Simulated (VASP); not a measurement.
Set up this calculation in VASP 6.6.1, as the native input.

| Quantity | Value |
| --- | --- |
| Task | single point |
| Functional | PBEsol |
| Potentials or basis | VASP PAW PBE potentials, release 64 (Ti_sv, Nb_sv) |
| Cutoff | 500 eV |
| k mesh | 4 × 4 × 4 |
| Occupations | methfessel-paxton, width 0.1 eV |
| Spin | no spin polarisation |
| Dipole correction | no |
| Further INCAR settings | ALGO = Normal; EDIFF = 1e-06; NBANDS = 32 |

The structure of Ti3Nb lies in POSCAR:

```
Ti3Nb
1.0
    4.1334300000      0.0000000000      0.0000000000
    0.0000000000      4.1334300000      0.0000000000
    0.0000000000      0.0000000000      4.1334300000
Ti Nb
3 1
Direct
    0.0000000000      0.5000000000      0.5000000000
    0.5000000000      0.0000000000      0.5000000000
    0.5000000000      0.5000000000      0.0000000000
    0.0000000000      0.0000000000      0.0000000000
```

One way to write it, as run:

INCAR

```
ALGO     = Normal         # electronic algorithm
EDIFF    = 1E-6           # SCF threshold, eV
ENCUT    = 500            # plane-wave cutoff, eV
GGA      = PS             # functional
GGA_COMPAT= F            
ISIF     = 2              # what is computed and relaxed
ISMEAR   = 1              # smearing method
LASPH    = T              # aspherical terms in the spheres
LCHARG   = T              # write CHGCAR
LELF     = T              # ELF
LREAL    = F              # projectors in reciprocal space
LVHAR    = T            
LWAVE    = F              # write WAVECAR
NBANDS   = 32             # bands
NELM     = 120            # most SCF steps
PREC     = Accurate       # precision mode
SIGMA    = 0.1            # smearing width, eV
```

KPOINTS

```
k-points
0
Gamma
  4 4 4
```

Potentials or basis: VASP PAW PBE potentials, release 64 (Ti_sv, Nb_sv).

The run is started by

```console
$ cat potpaw_PBE.64/Ti_sv/POTCAR potpaw_PBE.64/Nb_sv/POTCAR > POTCAR
$ mpirun -np 1 vasp_std > vasp.out
```

Results of the run:

```yaml
Pressure: -5.4 GPa
```

Caveat: the k points lie up to 0.38 Å⁻¹ apart; the PAW data sets were made with another functional, which shifts forces and pressure a little.

Wall time 29 s on 1 thread of AMD EPYC 7R13 Processor (Zen 3) (shared host), peak memory 0.14 GiB.
